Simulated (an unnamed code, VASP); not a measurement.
# Cross-check of CdS between VASP and the unnamed code, part 2 of 2

Aim: how closely do two programs agree when they are given the same cell, functional and k mesh? The cell is taken from a series of runs on this material, whose earlier steps may have relaxed, scaled, displaced or heated it; both programs get it as it stands.

VASP 6.6.1 and the unnamed code.

So far: Starting point; VASP: zone-centre phonons, LDA.

## (3) the unnamed code: zone-centre phonons, LDA

Level of this step: the unnamed code beside VASP: Kohn-Sham DFT, plane waves, LDA (unnamed code).

The unnamed code runs on its PAW soft_1 files.

The same cell, functional (in two slightly different forms), mesh and smearing now go to the unnamed code, which takes its cutoff from its data sets.

File input.yaml:

```yaml
crystal:
  lattice:
    - [0.0, 2.6698506594, 2.6698506594]
    - [2.6698506594, 0.0, 2.6698506594]
    - [2.6698506594, 2.6698506594, 0.0]
  atoms:
    - { symbol: Cd, position: [0.0, 0.0, 0.0] }
    - { symbol: S, position: [0.5, 0.5, 0.5] }
kpoints:
  mp_grid: { grid: [16, 16, 16] }
hamiltonian:
  xc: lda
  pseudopotentials: { kind: paw, paw: { folder: soft_1 }, xc_functional: pbe }
scf:
  occupations: { method: methfessel_paxton, width: 0.2 }
output:
  eigenvalues: true
phonons:
  method: dfpt
  qmesh: [4, 4, 4]
  temperatures: { t_max: 1000, t_step: 50 }
  qpath:
    path:
      - [[0.0, 0.0, 0.0], [0.5, 0.0, 0.5], [0.625, 0.25, 0.625]]
      - [[0.375, 0.375, 0.75], [0.0, 0.0, 0.0], [0.5, 0.5, 0.5], [0.5, 0.25, 0.75], [0.5, 0.0, 0.5]]
    npoints: 10
```

On the command line:

```console
> dft run input.yaml --threads 4 --pin off --max-ram 10240MiB --backend cpu --events-out ev --progress --plain --runs-dir out
```

Numbers of over 12 decimals in the logs are rounded to 6 here.

Log:

```text
Engine: dft, aarch64-unknown-linux-gnu
Pseudopotentials: kind: paw
Pseudopotential: Cd, paw, valence charge 20, recommended cutoff 420 eV (normal), soft_1/Cd.paw
Pseudopotential: S, paw, valence charge 6, recommended cutoff 420 eV (normal), soft_1/S.paw
Functional definition: SPW92
  exchange = slater_x
  correlation = pw_c
Crystal: 2 atoms, lattice volume = 38.062 Å³
Basis set: ecut = 420 eV, 725 PW (Γ), exchange–correlation on 54×54×54 points (8 copies of the dense FFT grid, shifted against one another)
Bands: 17, of which v1, the nominal top of the filled ones, is band 13 counted from 1 (12 counted from 0)
Symmetry: 48 space group operations
k-points: 145 of 4096
Non-local potential: Cd, projectors of the file, l = 0: 3, l = 1: 2, l = 2: 2, l = 3: 1
Non-local potential: S, projectors of the file, l = 0: 2, l = 1: 2, l = 2: 1
PAW form: soft (Blöchl's): semilocal exchange-correlation on the pseudo side does not see the compensation charge
PAW frozen core: Cd, regenerated for the run's functional, and the local potential with it (the file was generated under x = pbe(κ = 0.804, μ = 0.219515), c = pbe(β = 0.066725))
PAW frozen core: S, regenerated for the run's functional, and the local potential with it (the file was generated under x = pbe(κ = 0.804, μ = 0.219515), c = pbe(β = 0.066725))
PAW one-centre angular grid: Cd, 590 points (default); XC on 64 Gauss nodes
PAW one-centre angular grid: S, 110 points (default); XC on 64 Gauss nodes
Initial density: superposition of atomic densities (chi_scale 0.1, normalization cell, long waves kept (reshape's long-wave potential 0.00 eV rms))
Initial wavefunctions: pseudopotential atomic-orbital guess
Functional: x = slater, c = lda
SCF iter   1: F=—  HF=-8988.607499 eV  |F-HF|=—  |Δ(HF+E_count)|=         —  Δρ=2.45e-2  dr2=1.71e-1  ethr=3.10e-3  ⟨swp⟩=6.3  Hψ=12601  notcnv=0
preconditioner: auto → none  [insulator: Δε(μ)=0.223 eV  Ē_g=12.801 eV  σ=0.200 eV  W_gap=0.78  n_scr=14 (ndim 8)  ℏωp=25.5 eV  f_vac=0.000  D(μ)=0.16/eV (n_scr^D=0)  ε∞_Penn≈5.0]
SCF iter   2: F=—  HF=-8988.558287 eV  |F-HF|=—  |Δ(HF+E_count)|=   4.92e-2  S|Δr|=    0.00e0  Δρ=9.67e-3  dr2=1.54e-2  ethr=6.57e-4  ⟨swp⟩=2.7  Hψ=5000  notcnv=0
SCF iter   3: F=—  HF=-8988.557219 eV  |F-HF|=—  |Δ(HF+E_count)|=   1.07e-3  S|Δr|=    0.00e0  Δρ=3.85e-3  dr2=2.44e-3  ethr=5.93e-5  ⟨swp⟩=1.1  Hψ=2475  notcnv=0
SCF iter   4: F=—  HF=-8988.557152 eV  |F-HF|=—  |Δ(HF+E_count)|=   6.71e-5  S|Δr|=    0.00e0  Δρ=2.07e-4  dr2=1.51e-5  ethr=9.37e-6  ⟨swp⟩=1.5  Hψ=2560  notcnv=0
SCF iter   5: F=—  HF=-8988.557127 eV  |F-HF|=—  |Δ(HF+E_count)|=   2.51e-5  S|Δr|=    0.00e0  Δρ=1.24e-4  dr2=4.23e-6  ethr=5.80e-8  ⟨swp⟩=3.1  Hψ=5265  notcnv=0
SCF iter   6: F=—  HF=-8988.557128 eV  |F-HF|=—  |Δ(HF+E_count)|=   2.89e-7  S|Δr|=    0.00e0  Δρ=5.29e-5  dr2=7.36e-7  ethr=1.63e-8  ⟨swp⟩=2.1  Hψ=3643  notcnv=0
SCF iter   7: F=—  HF=-8988.557133 eV  |F-HF|=—  |Δ(HF+E_count)|=   5.09e-6  S|Δr|=    0.00e0  Δρ=1.28e-5  dr2=4.25e-8  ethr=2.83e-9  ⟨swp⟩=2.4  Hψ=3992  notcnv=0
SCF iter   8: F=—  HF=-8988.557133 eV  |F-HF|=—  |Δ(HF+E_count)|=   1.10e-8  S|Δr|=    0.00e0  Δρ=1.43e-6  dr2=5.02e-10  ethr=1.63e-10  ⟨swp⟩=2.0  Hψ=3638  notcnv=0
SCF iter   9: F=-8988.557133 eV  HF=-8988.557133 eV  |F-HF|=3.64e-12  |Δ(HF+E_count)|=  1.47e-10  S|Δr|=    0.00e0  Δρ=9.89e-8  dr2=2.85e-12  ethr=1.00e-12  ⟨swp⟩=5.1  Hψ=13052  notcnv=0
SCF 1 converged in 9 iterations: F = -8988.557133 eV  dr2 = 2.85e-12
  greatest PAW one-centre occupation: 1.001 electrons in one spin orbital (limit 2), on the Cd atom at site 0 (counted from 0), in its partial waves of l = 0
Initial density: read from a saved state, or passed on in memory by an earlier SCF of this step, an earlier step, the calling program or the single point that the run made first
iter 1 solved again at ethr=2.73e-8 eV; its pass at ethr=3.10e-3 eV (dr2=7.10e-6 eV) is discarded
SCF iter   1: F=—  HF=-8988.557128 eV  |F-HF|=—  |Δ(HF+E_count)|=         —  Δρ=4.06e-7  dr2=2.88e-11  ethr=2.73e-8  ⟨swp⟩=4.4  Hψ=20886  notcnv=0
eigensolver tolerance schedule: the retry pair's looser diagonalisation over-reported the residual by 246149.75 of it (diagonalisation noise at an unbounded share of the residual, at the tolerance the schedule requests for it); recorded, not acted on — ethr = c·dr2/N_el stays at c = 1.0e-1
preconditioner: auto → none  [insulator: Δε(μ)=0.162 eV  Ē_g=12.706 eV  σ=0.200 eV  W_gap=0.63  n_scr=14 (ndim 8)  ℏωp=25.5 eV  f_vac=0.000  D(μ)=0.20/eV (n_scr^D=0)  ε∞_Penn≈5.0]
SCF iter   2: F=—  HF=-8988.557133 eV  |F-HF|=—  |Δ(HF+E_count)|=   4.98e-6  S|Δr|=    0.00e0  Δρ=4.51e-7  dr2=4.98e-11  ethr=1.00e-12  ⟨swp⟩=4.0  Hψ=6096  notcnv=0
SCF iter   3: F=—  HF=-8988.557133 eV  |F-HF|=—  |Δ(HF+E_count)|=  1.46e-11  S|Δr|=    0.00e0  Δρ=2.25e-7  dr2=1.04e-11  ethr=1.00e-12  ⟨swp⟩=1.0  Hψ=2465  notcnv=0
SCF iter   4: F=-8988.557133 eV  HF=-8988.557133 eV  |F-HF|=5.46e-12  |Δ(HF+E_count)|=  1.82e-12  S|Δr|=    0.00e0  Δρ=1.42e-7  dr2=4.02e-12  ethr=1.00e-12  ⟨swp⟩=2.4  Hψ=5333  notcnv=0
SCF 2 converged in 4 iterations: F = -8988.557133 eV  dr2 = 4.02e-12
phonons: the bands overlap, so this run is a metal and interpolates without the dipole-dipole term. If the crystal is really an insulator or semiconductor, its LO-TO splitting is missing
NSCF: frozen V_eff on 145 k-points
NSCF: frozen V_eff on 349 k-points
DFPT response loops at q = (0, 0, 0) (fractional): preconditioner auto → Kerker (q_TF=auto, 2.560 Å⁻¹) (partly filled bands, converged f_vac=0.000); β = 1.00, the filter's whole step (`scf.mixing.beta` (0.50) is not read by the response loops under this deck's `scf.mixing.preconditioner`; to damp them name `kerker` or `kerker_dos`, under which they read `scf.mixing.beta`, and type it under 1.00, their step now; both keys bind the ground state too); Broyden in place of MSR1
NSCF: frozen V_eff on 4352 k-points
DFPT response loops at q = (0, 0, 0.25) (fractional): mixed as the last ones told, above
NSCF: frozen V_eff on 2196 k-points
DFPT response loops at q = (0, 0, -0.5) (fractional): mixed as the last ones told, above
NSCF: frozen V_eff on 2320 k-points
DFPT response loops at q = (0, 0.25, 0.25) (fractional): mixed as the last ones told, above
NSCF: frozen V_eff on 8192 k-points
DFPT response loops at q = (0, 0.25, -0.5) (fractional): mixed as the last ones told, above
NSCF: frozen V_eff on 4352 k-points
DFPT response loops at q = (0, 0.25, -0.25) (fractional): mixed as the last ones told, above
NSCF: frozen V_eff on 1242 k-points
DFPT response loops at q = (0, -0.5, -0.5) (fractional): mixed as the last ones told, above
NSCF: frozen V_eff on 2320 k-points
DFPT response loops at q = (0.25, -0.5, -0.25) (fractional): mixed as the last ones told, above
SCF converged after 9 iterations
Stability not checked: this state was not tested for a lower state beside it, because cold or Methfessel-Paxton smearing, or corrected tetrahedra, fill the levels in a way that the test cannot read (fill_not_monotonic; see scf.lower_state_search)
Free energy (F): -8988.557133 eV
Harris-Foulkes:  -8988.557133 eV  (|F-HF|=3.64e-12)
Internal energy: -8988.559394 eV  (E = F + TS)
E sigma→0 (E₀):  -8988.557698 eV
Entropy (-TS):   0.002261 eV (1.131 meV/atom)
Fermi energy:    10.783940 eV
--- Per-component energies (eV) ---
  E_band       = -418.461444
  E_kinetic    = 548.126797
  E_local      = -3455.558179  (includes V_loc(G=0)·N_el)
  E_nonlocal   = 163.733551
  E_hartree    = 1587.287739
  E_xc         = -244.541917
  E_vxc        = -279.932900  (∫ρ·V_xc dr)
  E_paw        = -4540.518601  (= ΣΔE_a)
  E_vpaw       = -569.406552  (= ΣTr[D̂ρ^β])
  E_aug_tail   = 0.000274  (compensation charges beyond the density's cutoff)
  E_ewald      = -3048.008825
  E_core_change = 0.919767  (= ΣΔE_core)
  E_smearing   = 0.002261  (= −TS)
  E_closure    = 0.000000  (closes the sum)
  Σ components = -8988.557133   (vs F -8988.557133, Δ=0.00e0)
--- Band table (eV; the first three rows and the last of 145) ---
  k-point 0: bands = [... 9 lower, 2.8670, 9.7502, 9.7502, 9.7502, 11.6997, 19.8095, 19.8095, 19.8095]
  k-point 1: bands = [... 9 lower, 2.8761, 9.3399, 9.7825, 9.7825, 12.1061, 19.3277, 19.7807, 19.7807]
  k-point 2: bands = [... 9 lower, 2.9034, 8.5554, 9.8754, 9.8754, 12.8650, 18.5326, 19.4980, 19.4980]
  k-point 144: bands = [... 9 lower, 3.8298, 7.0433, 7.0433, 7.4388, 14.1876, 17.3348, 18.2425, 18.2425]
--- Phonons (Γ-DFPT): 2 representative perturbations + reference (Σ response iterations 6) ---
  ASR residual: 1.005e-4 → 0.000e0 eV/Å²; symmetrization residual: 6.873e-7 eV/Å²
  ASR residual per site (eV/Å²): 3.26e-5 1.01e-4
  Γ frequencies (cm⁻¹): 0.00 0.00 0.00 151.82 151.82 151.82
--- Phonons (arbitrary-q DFPT): 8 irreducible q on the 4×4×4 mesh ---
  q = [0.0000, 0.0000, 0.0000] (star 1, of the zone-centre solve; hermiticity 6.50e-7, symmetrization 6.58e-12): -0.00 -0.00 0.00 151.82 151.82 151.82
  q = [0.0000, 0.0000, 0.2500] (star 8, 2 solved perturbations on 2176 of 4096 k-point pairs; hermiticity 8.88e-7, symmetrization 2.49e-12): 62.20 62.20 113.43 132.51 132.51 272.37
  q = [0.0000, 0.0000, -0.5000] (star 4, 2 solved perturbations on 1098 of 4096 k-point pairs; hermiticity 9.67e-14, symmetrization 3.20e-12): -71.71 -71.71 94.33 94.33 157.75 277.80
  q = [0.0000, 0.2500, 0.2500] (star 6, 4 solved perturbations in 3616 linear systems a pass and spin channel, the states on 1160 of 4096 k-point pairs; hermiticity 7.97e-7, symmetrization 7.93e-13): 48.94 48.94 115.60 186.54 186.54 244.24
  q = [0.0000, 0.2500, -0.5000] (star 24, 4 solved perturbations in 12544 linear systems a pass and spin channel, the states on 4096 of 4096 k-point pairs; hermiticity 2.42e-6, symmetrization 1.07e-12): 73.87 86.78 117.04 163.62 196.66 266.45
  q = [0.0000, 0.2500, -0.2500] (star 12, 4 solved perturbations in 6672 linear systems a pass and spin channel, the states on 2176 of 4096 k-point pairs; hermiticity 2.24e-6, symmetrization 1.10e-12): 37.37 69.53 93.72 132.82 221.23 259.77
  q = [0.0000, -0.5000, -0.5000] (star 3, 4 solved perturbations in 1940 linear systems a pass and spin channel, the states on 621 of 4096 k-point pairs; hermiticity 1.71e-6, symmetrization 9.34e-13): 56.15 56.15 85.92 208.48 208.48 263.32
  q = [0.2500, -0.5000, -0.2500] (star 6, 4 solved perturbations in 3498 linear systems a pass and spin channel, the states on 1160 of 4096 k-point pairs; hermiticity 2.18e-6, symmetrization 1.75e-12): 77.23 77.23 109.96 210.75 240.72 240.72
  sum rule: each row above includes the acoustic sum rule's correction from the zone centre's row sums; it moved no ω² by more than (0.92 cm⁻¹)²
  mesh force constants: q→R imaginary residual 4.71e-18; ASR residual 1.005e-4 → 0.000e0 eV/Å²; symmetrization residual 3.553e-15 eV/Å²
  interpolated dispersion: 62 rows × 6 modes
  density of states and harmonic sums: on the 20×20×20 q-mesh, interpolated from the force constants of a 4×4×4 supercell (no non-analytic term)
  largest difference from the sums on the solved wave vectors: F 2.47e-2 eV, S 3.54e-5 and C_V 1.10e-5 eV/K
  zero-point energy: 0.052696 eV/cell   skipped modes (ω ≤ 0): 22, of them read as no rigid motion or as one in doubt: 19 (4.700e-2 modes/cell left out, lowest -71.71 cm⁻¹)   left out of the sums: 7.90e-3 of the cell's modes: C_V's classical limit lies that fraction below 3 k_B per atom; for a crystal, a wire or a layer, F and S can be off by more, and a phonons.interpolated_qmesh denser along its periods is the remedy for the sampling
```

Wall time 7.3 min (4 threads of Arm Neoverse V2, shared host); peak memory 5.3 GiB.

The column dr2 measures how far the density is from self-consistency, as an energy; F and HF (Harris–Foulkes) agree once it is small.

## (4) Side by side

Known differences besides the potentials themselves: VASP's run holds the zone centre alone; the data sets hold 26 valence electrons in the unnamed code (on its PAW soft_1 files) and 18 in VASP; the cutoff is 420 eV in the unnamed code and 500 eV in VASP; VASP's log shows a relativistic correction to its local exchange, the unnamed code's none. Total energies have different zeros and are not compared.

The two programs side by side:

```csv
quantity,unnamed code,VASP,difference
optical mode 1 to 3 (cm⁻¹),151.8,157.3,-3.50 %
```

Modes are paired by rising frequency, not by their patterns, so a pair may set unlike modes beside each other; they are those without the splitting of longitudinal modes.

## (5) Outcome

```json
{
  "r.m.s. difference of the optical zone-centre modes, each program's sorted by frequency (zone-centre phonons, LDA)": "5.5 cm⁻¹",
  "difference in optical mode 1 to 3 (zone-centre phonons, LDA)": "-3.5 %"
}
```

In words: The r.m.s. difference of the optical zone-centre modes, each program's sorted by frequency is 5.5 cm⁻¹ (zone-centre phonons, LDA). The data sets hold unlike numbers of valence electrons (26 in the unnamed code and 18 in VASP), so part of the differences may come from the potentials. Among the rows given in per cent, the largest difference of the zone-centre phonons, LDA pair is in optical mode 1 to 3, -3.5 %. How closely two codes agree says nothing of how well the functional describes the real material.

[Lines on the potential files, build, host, timing and source positions are cut from VASP's logs without a mark.]

[Logs are printed without paths, hosts, clocks, repeated set-up lines and the standing remarks that a program may print on its own settings, such as how far it seeks lower states.]

[Hosts, paths, dates, database ids (printed as entryN), source tags and the programs' standing remarks are cut or masked in the printed files.]

[VASP runs that did not converge can be left out without a line of their own.]
